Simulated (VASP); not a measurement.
## MoS2 with PBE: from relaxation to properties

Aim: relax MoS2 with PBE, compute its properties on that cell and hold them against experiment. The steps: relaxing cell and atoms (PBE), second relaxation, density, ELF and potential (PBE), bands along the symmetry lines (PBE), density of states (PBE), zone-centre phonons (PBE), elastic tensor by finite strains (PBE), dielectric tensor and Born charges (PBE), optical spectrum (PBE), core-level energies (PBE) and band structure (PBE + SOC). The start is a cell from a database of measured crystal structures.

Calculated with VASP 6.6.1; PBE; plane waves and PAW (Mo_sv, S), in the first sound run; inputs show where later runs differ.

**What experiment says.**

For MoS2, 2H (literature value), “Pressure coefficients for direct optical transitions in MoS2, MoSe2, WS2, and WSe2 crystals and semiconductor to metal transitions” (2016, pmc:4877596) quotes earlier work: lattice constant c (c, literature experiment) 12.32 Å [literature value; a second literature value of 12.30 is listed beside it].

For MoS2, 2H hexagonal (bulk 2H-MoS2, 300 K), “A Comprehensive Multiphonon Spectral Analysis in MoS2” (2014, arxiv:1408.6748) quotes earlier work: Raman mode (E1g(Gamma)) 286 cm⁻¹; Raman mode (A1g(Gamma)) 408 cm⁻¹; infrared mode (E1u(Gamma)) 384 cm⁻¹ [Polar mode; TO or LO not stated]; infrared mode (A2u(Gamma)) 470 cm⁻¹ [Polar mode; TO or LO not stated].

For MoS2, 2H (exfoliated bulk crystal; literature density and refractive index used), “Tuning thermal conductivity in molybdenum disulfide by electrochemical intercalation” (2016, pmc:5078741) gives, by picosecond interferometry: elastic constant C33 (C33) 52 GPa.

The database entry behind the starting cell differs from later determinations by our own check (about 0.3 % long), so it need not match the best structure at ambient conditions.

### Step 1. Set-up

Before any relaxation, the start is as follows. The structure is hexagonal, space group P6_3/mmc (No. 194). The conventional cell has a = 3.169 Å, b = 3.169 Å, c = 12.324 Å, α = 90.00°, β = 90.00°, γ = 120.00°. Mo has 6 S at 2.41 Å nearest. Nearest to S lie 3 Mo at 2.41 Å. Farther neighbours and most contacts between anions are not listed.

Coordinates:

```xyz
6
Lattice="3.1690 0.0000 0.0000 -1.5845 2.7444 0.0000 0.0000 0.0000 12.3240" Properties=species:S:1:pos:R:3 pbc="T T T"
Mo    0.0000    1.8296    3.0810
Mo    1.5845    0.9148    9.2430
S     0.0000    1.8296    7.6779
S     1.5845    0.9148    1.5159
S     0.0000    1.8296   10.8081
S     1.5845    0.9148    4.6461
```

### Step 2. Relaxing cell and atoms (PBE)

Properties are meant for the cell that this level of theory prefers, so cell and atoms are relaxed first (ISIF = 3) until forces and stress are small; EDIFFG sets the threshold. PBE, the usual starting point, adds the gradient of the density.

Input file INCAR:

```
SYSTEM = MoS2
PREC = Accurate
ENCUT = 400
EDIFF = 1E-06
NELM = 100
ISMEAR = 0
SIGMA = 0.05
LREAL = .FALSE.
ALGO = Normal
GGA = PE
NBANDS = 32
LORBIT = 11
LWAVE = .FALSE.
LCHARG = .FALSE.
KPAR = 4
IBRION = 2
NSW = 60
ISIF = 3
EDIFFG = -0.01
```

Input file POSCAR:

```
MoS2
1.0
    3.1690000000      0.0000000000      0.0000000000
   -1.5845000000      2.7444345046      0.0000000000
    0.0000000000      0.0000000000     12.3240000000
Mo S
2 4
Direct
    0.3333333333      0.6666666667      0.2500000000
    0.6666666667      0.3333333333      0.7500000000
    0.3333333333      0.6666666667      0.6230000000
    0.6666666667      0.3333333333      0.1230000000
    0.3333333333      0.6666666667      0.8770000000
    0.6666666667      0.3333333333      0.3770000000
```

Input file KPOINTS:

```
Automatic mesh
0
Gamma
7 7 2
0 0 0
```

Potentials, in the order of the species: Mo_sv and S (PBE family, release 64).

Launch:

```bash
mpirun -np 4 vasp_std
```

The program printed:

```text
[banner, memory and clock lines left out]
running    4 mpi-ranks, on    1 nodes
 distrk:  each k-point on    1 cores,    4 groups
 distr:  one band on    1 cores,    1 groups

 POSCAR found type information on POSCAR MoS
 POSCAR found :  2 types and       6 ions
 LDA part: xc-table for (Slater+PW92), standard interpolation
 POSCAR, INCAR and KPOINTS ok, starting setup
 FFT: planning ... GRIDC
 FFT: planning ... GRID_SOFT
 FFT: planning ... GRID
 WAVECAR not read
 entering main loop
       N       E                     dE             d eps       ncg     rms          rms(c)
DAV:   1     0.384064417153E+03    0.38406E+03   -0.26271E+04  1152   0.126E+03
DAV:   2    -0.267207704277E+02   -0.41079E+03   -0.39917E+03  1312   0.354E+02
DAV:   3    -0.460921273809E+02   -0.19371E+02   -0.19208E+02  1280   0.697E+01
DAV:   4    -0.465524108290E+02   -0.46028E+00   -0.45865E+00  1248   0.104E+01
DAV:   5    -0.465646281328E+02   -0.12217E-01   -0.12209E-01  1272   0.158E+00    0.338E+01
DAV:   6    -0.443986715859E+02    0.21660E+01   -0.20491E+01  1112   0.247E+01    0.131E+01
DAV:   7    -0.439480662694E+02    0.45061E+00   -0.93421E+00  1128   0.158E+01    0.806E+00
DAV:   8    -0.435933515215E+02    0.35471E+00   -0.14287E+00  1272   0.674E+00    0.288E+00
DAV:   9    -0.436052602574E+02   -0.11909E-01   -0.14053E-01  1344   0.182E+00    0.125E+00
DAV:  10    -0.435961891538E+02    0.90711E-02   -0.55557E-02  1248   0.135E+00    0.279E-01
DAV:  11    -0.435963520387E+02   -0.16288E-03   -0.22489E-03  1288   0.264E-01    0.156E-01
DAV:  12    -0.435962927299E+02    0.59309E-04   -0.42209E-04  1280   0.107E-01    0.571E-02
DAV:  13    -0.435963035648E+02   -0.10835E-04   -0.12492E-04  1320   0.576E-02    0.118E-02
DAV:  14    -0.435963055895E+02   -0.20247E-05   -0.12877E-05  1120   0.203E-02    0.107E-02
DAV:  15    -0.435963062483E+02   -0.65883E-06   -0.19405E-06  1080   0.746E-03
   1 F= -.43596306E+02 E0= -.43596306E+02  d E =-.435963E+02
 curvature:   0.00 expect dE= 0.000E+00 dE for cont linesearch  0.000E+00
 trial: gam= 0.00000 g(F)=  0.111E-02 g(S)=  0.269E-01 ort = 0.000E+00 (trialstep = 0.100E+01)
 search vector abs. value=  0.280E-01
 bond charge predicted
       N       E                     dE             d eps       ncg     rms          rms(c)
DAV:   1    -0.439338292797E+02   -0.33752E+00   -0.78862E+00  1056   0.217E+01    0.567E+00
DAV:   2    -0.437003759814E+02    0.23345E+00   -0.20705E+00  1128   0.931E+00    0.241E+00
DAV:   3    -0.436090920977E+02    0.91284E-01   -0.46348E-01  1144   0.314E+00    0.942E-01
DAV:   4    -0.435983852226E+02    0.10707E-01   -0.56856E-02  1040   0.143E+00    0.324E-01
DAV:   5    -0.435980523392E+02    0.33288E-03   -0.90115E-03  1208   0.513E-01    0.352E-01
DAV:   6    -0.435979582051E+02    0.94134E-04   -0.17563E-03  1304   0.204E-01    0.953E-02
DAV:   7    -0.435979205058E+02    0.37699E-04   -0.28258E-04  1152   0.108E-01    0.719E-02
DAV:   8    -0.435979161449E+02    0.43609E-05   -0.36512E-05  1296   0.297E-02    0.148E-02
DAV:   9    -0.435979167048E+02   -0.55983E-06   -0.11791E-05  1040   0.169E-02    0.753E-03
DAV:  10    -0.435979169678E+02   -0.26302E-06   -0.10813E-06   736   0.529E-03
   2 F= -.43597917E+02 E0= -.43597917E+02  d E =-.161072E-02
[... from here on, the cycles between the ionic steps are left out ...]
   3 F= -.43603681E+02 E0= -.43603681E+02  d E =-.737450E-02
   4 F= -.43613682E+02 E0= -.43613682E+02  d E =-.100009E-01
   5 F= -.43619960E+02 E0= -.43619960E+02  d E =-.162793E-01
   6 F= -.43620969E+02 E0= -.43620969E+02  d E =-.172885E-01
   7 F= -.43627536E+02 E0= -.43627536E+02  d E =-.656653E-02
   8 F= -.43642102E+02 E0= -.43642102E+02  d E =-.211331E-01
   9 F= -.43653307E+02 E0= -.43653307E+02  d E =-.323381E-01
  10 F= -.43653371E+02 E0= -.43653371E+02  d E =-.324013E-01
  11 F= -.43654124E+02 E0= -.43654124E+02  d E =-.753795E-03
  12 F= -.43654133E+02 E0= -.43654133E+02  d E =-.762206E-03
  13 F= -.43654210E+02 E0= -.43654210E+02  d E =-.773388E-04
  14 F= -.43654397E+02 E0= -.43654397E+02  d E =-.264653E-03
  15 F= -.43654432E+02 E0= -.43654432E+02  d E =-.347815E-04
 trial-energy change:   -0.000035  1 .order   -0.000037   -0.000093    0.000019
 step:   0.7225(harm=  0.7225)  dis= 0.00017  next Energy=   -43.654436 (dE=-0.384E-04)
 bond charge predicted
       N       E                     dE             d eps       ncg     rms          rms(c)
DAV:   1    -0.436544448372E+02   -0.12356E-04   -0.33172E-04  1048   0.122E-01    0.220E-02
DAV:   2    -0.436544364747E+02    0.83625E-05   -0.50850E-05  1256   0.418E-02    0.150E-02
DAV:   3    -0.436544343673E+02    0.21074E-05   -0.75880E-06   992   0.149E-02    0.468E-03
DAV:   4    -0.436544339115E+02    0.45579E-06   -0.23066E-06   592   0.782E-03
  16 F= -.43654434E+02 E0= -.43654434E+02  d E =-.365401E-04
 curvature:  -0.38 expect dE=-0.192E-04 dE for cont linesearch -0.294E-06
 trial: gam= 0.55768 g(F)=  0.134E-04 g(S)=  0.378E-04 ort =-0.930E-05 (trialstep = 0.841E+00)
 search vector abs. value=  0.752E-04
 reached required accuracy - stopping structural energy minimisation
```

Run time: 79 s. Hardware: 4 MPI ranks of AMD EPYC 9R45, shared host; peak memory 0.79 GiB.

Lines that name or quote the potential files are left out of all logs, and their timing lines are given in words.

Parts of OUTCAR (step 2):

```text
ion  position               nearest neighbor table
   1  0.333  0.667  0.250-   4 2.41   6 2.41   4 2.41   6 2.41   4 2.41   6 2.41
   2  0.667  0.333  0.750-   3 2.41   5 2.41   3 2.41   5 2.41   3 2.41   5 2.41
   3  0.333  0.667  0.623-   2 2.41   2 2.41   2 2.41
   4  0.667  0.333  0.123-   1 2.41   1 2.41   1 2.41
   5  0.333  0.667  0.877-   2 2.41   2 2.41   2 2.41
   6  0.667  0.333  0.377-   1 2.41   1 2.41   1 2.41

  LATTYP: Found a hexagonal cell.
 ALAT       =     3.1690000000
 C/A-ratio  =     3.8889239508

 Subroutine GETGRP returns: Found 24 space group operations
 (whereof 12 operations were pure point group operations)

The static configuration has the point symmetry D_3d.
 The point group associated with its full space group is D_6h.

 Found     16 irreducible k-points:

   k-points           NKPTS =     16   k-points in BZ     NKDIM =     16   number of bands    NBANDS=     32

   dimension x,y,z NGX =    24 NGY =   24 NGZ =   80
   dimension x,y,z NGXF=    48 NGYF=   48 NGZF=  160

   ENCUT  =  400.0 eV  29.40 Ry    5.42 a.u.   5.17  5.17 20.10*2*pi/ulx,y,z

   NELECT =      52.0000    total number of electrons

 k-points in reciprocal lattice and weights: Automatic mesh
   0.00000000  0.00000000  0.00000000       0.010
   0.14285714  0.00000000  0.00000000       0.061
   0.28571429  0.00000000  0.00000000       0.061
   0.42857143 -0.00000000  0.00000000       0.061
   0.14285714  0.14285714  0.00000000       0.061
   0.28571429  0.14285714  0.00000000       0.122
   0.42857143  0.14285714  0.00000000       0.061
   0.28571429  0.28571429  0.00000000       0.061
   0.00000000  0.00000000  0.50000000       0.010
[...]
0.42857143  0.14285714  0.50000000       0.061
   0.28571429  0.28571429  0.50000000       0.061

 average (electrostatic) potential at core
       1 -75.8457       2 -75.8457       3 -85.5209       4 -85.5209       5 -85.5209
       6 -85.5209

 E-fermi :   6.5494

 k-point     1 :       0.0000    0.0000    0.0000
  band No.  band energies     occupation
    ...
     22       4.2651      2.00000
     23       4.2651      2.00000
     24       4.7122      2.00000
     25       5.4267      2.00000
     26       6.1878      2.00000
     27       8.5141      0.00000
     28       8.5141      0.00000
     29       8.5239      0.00000
     30       8.5239      0.00000
     31       8.7384      0.00000
    ...

 k-point     2 :       0.1429    0.0000    0.0000
  band No.  band energies     occupation
    ...
     22       3.8414      2.00000
     23       4.4579      2.00000
     24       5.0675      2.00000
     25       5.3662      2.00000
     26       5.7767      2.00000
     27       8.0478      0.00000
     28       8.2696      0.00000
     29       8.3975      0.00000
     30       8.4190      0.00000
     31       8.4292      0.00000
    ...

 k-point     3 :       0.2857    0.0000    0.0000
  band No.  band energies     occupation
    ...
     22       4.1500      2.00000
     23       4.1776      2.00000
     24       4.5094      2.00000
     25       4.8361      2.00000
     26       4.9273      2.00000
     27       7.7363      0.00000
     28       8.0023      0.00000
     29       8.0709      0.00000
     30       8.3056      0.00000
     31       8.6919      0.00000
    ...

  Total       -0.0440188     -0.0440188     -0.0287702     -0.0000000      0.0000000      0.0000000
  in kB       -0.6030243     -0.6030243     -0.3941300     -0.0000000      0.0000000      0.0000000
  external PRESSURE =      -0.5333929 kB  Pullay stress =       0.0000000 kB

  energy-cutoff  :      400.00
  volume of cell :      116.95
      direct lattice vectors                 reciprocal lattice vectors
     3.182736041  0.000000000  0.000000000     0.314195078  0.181400613  0.000000000
    -1.591368021  2.756330265 -0.000000000    -0.000000000  0.362801226  0.000000000
    -0.000000000 -0.000000000 13.331606054    -0.000000000 -0.000000000  0.075009717

 POSITION                                       TOTAL-FORCE (eV/Angst)
 -----------------------------------------------------------------------------------
     -0.00000      1.83755      3.33290        -0.000000      0.000000      0.000000
      1.59137      0.91878      9.99870         0.000000     -0.000000      0.000000
     -0.00000      1.83755      8.43657         0.000000     -0.000000      0.008324
      1.59137      0.91878      1.77077        -0.000000      0.000000      0.008324
     -0.00000      1.83755     11.56084         0.000000     -0.000000     -0.008324
      1.59137      0.91878      4.89503        -0.000000      0.000000     -0.008324
 -----------------------------------------------------------------------------------
    total drift:                               -0.000000      0.000000     -0.000000

  FREE ENERGIE OF THE ION-ELECTRON SYSTEM (eV)
  ---------------------------------------------------
  free  energy   TOTEN  =       -43.6544339115 eV

  energy  without entropy=      -43.6544339115  energy(sigma->0) =      -43.65443391

 reached required accuracy - stopping structural energy minimisation

 total charge
# of ion       s       p       d       tot
------------------------------------------
    1        2.289   6.218   3.929  12.436
    2        2.289   6.218   3.929  12.436
    3        1.364   2.336   0.000   3.699
    4        1.364   2.336   0.000   3.699
    5        1.364   2.336   0.000   3.699
    6        1.364   2.336   0.000   3.699
--------------------------------------------------
tot         10.033  21.778   7.858  39.669

[... 3 further parts left out ...]
```

CONTCAR:

```
MoS2
   1.00000000000000
     3.1827360412118932    0.0000000000000000    0.0000000000000000
    -1.5913680206059466    2.7563302652370134   -0.0000000000000000
    -0.0000000000000000   -0.0000000000000000   13.3316060541252543
  Mo              S
     2     4
Direct
     0.3333333332999970    0.6666666667000030    0.2500000000000000
     0.6666666667000030    0.3333333332999970    0.7500000000000000
     0.3333333332999970    0.6666666667000030    0.6328248325134852
     0.6666666667000030    0.3333333332999970    0.1328248325134853
     0.3333333332999970    0.6666666667000030    0.8671751674865148
     0.6666666667000030    0.3333333332999970    0.3671751674865147
```

The gap is read on the k-mesh alone, so it is an upper bound where the band edges lie off the mesh. The bonds form layers, held to each other by dispersion, which PBE lacks, so the spacing between them is unreliable. After so large a change of volume the plane waves of the start cell no longer fit, so the final stress carries a basis-set error. The run keeps the 24 symmetry operations of its start, so it cannot find a distortion of lower symmetry.

Step by step:

```
step  energy less that of the first step (eV)  largest force (eV/Å)  pressure (GPa)  volume (Å³)
   1                                   0.0000                0.0760            1.57       107.18
   2                                  -0.0016                0.4128           -1.76       109.92
   3                                  -0.0074                0.2578           -0.20       108.63
   4                                  -0.0174                0.1543           -0.18       109.45
   5                                  -0.0237                0.1128            0.02       111.58
   6                                  -0.0247                0.0421           -0.04       111.01
   7                                  -0.0312                0.0301           -0.06       111.49
   8                                  -0.0458                0.0029           -0.12       112.93
   9                                  -0.0570                0.0553           -0.01       115.76
  10                                  -0.0571                0.0589            0.01       115.93
  11                                  -0.0578                0.0127            0.24       116.35
  12                                  -0.0578                0.0239            0.28       116.41
  13                                  -0.0579                0.0047           -0.22       117.36
  14                                  -0.0581                0.0082            0.01       116.93
  15                                  -0.0581                0.0124           -0.06       116.96
  16                                  -0.0581                0.0083           -0.05       116.95
```

```csv
"conventional cell, symmetrised",before,after,change
a (Å),3.169,3.183,+0.4 %
b (Å),3.169,3.183,+0.4 %
c (Å),12.324,13.332,+8.2 %
volume (Å³/atom),17.86,19.49,+9.1 %
```

The atoms that moved most (Å, as changes of fractional coordinates times the final cell):

```csv
atom,dx,dy,dz,length
S4,0.000,0.000,0.131,0.131
S3,0.000,0.000,0.131,0.131
S6,0.000,0.000,-0.131,0.131
S5,0.000,0.000,-0.131,0.131
```

Final coordinates:

```xyz
6
Lattice="3.1827 0.0000 0.0000 -1.5914 2.7563 0.0000 0.0000 0.0000 13.3316" Properties=species:S:1:pos:R:3 pbc="T T T"
Mo    0.0000    1.8376    3.3329
Mo    1.5914    0.9188    9.9987
S     0.0000    1.8376    8.4366
S     1.5914    0.9188    1.7708
S     0.0000    1.8376   11.5608
S     1.5914    0.9188    4.8950
```

This step gave:

```
electrons                       : 52
bands                           : 32
irreducible k-points            : 16
symmetry operations             : 24
free energy (TOTEN)             : -43.65 eV
Fermi energy                    : 6.549 eV
pressure                        : -0.05334 GPa
metallic                        : no
valence top at k                : 0, 0, 0
conduction bottom at k          : 0.1429, 0.1429, 0
least direct gap at k           : 0.2857, 0.2857, 0
SCF cycles over all ionic steps : 135
gap on the k-mesh               : 1.336 eV
least direct gap on the k-mesh  : 2.087 eV
```

It ends with a largest force of 0.008 eV/Å and a pressure of -0.05 GPa. The volume lies +9.1 % from that of the database's start.

[end of part 1 of 10]

[Lines on the potential files, build, host, timing and source positions are cut from VASP's logs without a mark.]

[Logs are printed without paths, hosts, clocks, repeated set-up lines and the standing remarks that a program may print on its own settings, such as how far it seeks lower states.]

[Hosts, paths, dates, database ids (printed as entryN), source tags and the programs' standing remarks are cut or masked in the printed files.]

[A measured line is paired with the nearest computed mode of its activity, which favours agreement.]

[In band tables of VASP the shares of atoms and orbitals are scaled to a sum of 1 inside the atoms' spheres.]
